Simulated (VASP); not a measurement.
Crystal: CrGaO4.

```xyz
6
Lattice="2.9655 0.0000 0.0000 0.0000 3.2590 3.1618 0.0000 -3.2590 3.1618" Properties=species:S:1:pos:R:3 pbc="T T T"
Cr    0.0000    0.0000    3.1517
Ga    1.4828    0.0000    6.3145
O     0.0000    0.0000    5.0152
O     1.4828   -1.2340    3.1455
O     0.0000    0.0000    1.2830
O     1.4828    1.2340    3.1455
```

The cell comes from a database or a generator and needn't be the stable form of this composition.

```yaml
Program: VASP 6.6.1
Task: relaxation of cell and atoms
Functional: PBE
Potentials_or_basis: VASP PAW PBE potentials, release 64 (Cr_pv, Ga_d, O)
Cutoff: 600 eV
k_mesh: 6 × 4 × 4
Occupations: gaussian, width 0.1 eV
Spin: collinear spin, typed start
Starting_moments: "[1.15, 0.0, 0.0, 0.0, 0.0, 0.0] μB"
```

At the start: pressure -5.6 GPa; volume 10.19 Å³/atom.

Question: How do energy, volume and symmetry change on relaxing?

Answer: Over 5 steps the energy falls by 9.7 meV/atom and the volume is 9.95 Å³/atom (-2.3 %); space group Cmmm (No. 65, to 0.05 Å); moment 1.00 μB per cell.

The path:
```csv
step,energy change (eV),largest force (eV/Å),pressure (GPa),volume (Å³)
1,0.0000,0.7960,-5.64,61.11
2,0.0057,0.7316,7.83,58.00
3,-0.0572,0.1419,0.45,59.54
4,-0.0572,0.1264,0.61,59.51
5,-0.0582,0.0406,-0.08,59.73
```

Final structure:
```
CELL_PARAMETERS angstrom
2.93727 0.00000 0.00000
0.00000 3.24489 3.13333
0.00000 -3.24489 3.13333
ATOMIC_POSITIONS crystal
Cr 0.00000 0.49857 0.49857
Ga 0.50000 0.99864 0.99864
O 0.00000 0.78904 0.78904
O 0.50000 0.31090 0.68410
O 0.00000 0.20662 0.20662
O 0.50000 0.68410 0.31090
```

Caveat: a cell with one magnetic atom can't hold antiferromagnetic order, which such compounds often take; the relaxation stopped at a loose force limit of 0.05 eV/Å, so its end isn't a converged minimum.

Cost: the PBE cell relaxation behind this (6 atoms in its input) took 2.9 min of wall time on one MPI rank of Intel Xeon Platinum 8559C (Emerald Rapids). The command was `mpirun -np 1 vasp_std > vasp.out`. The host was shared with other jobs.
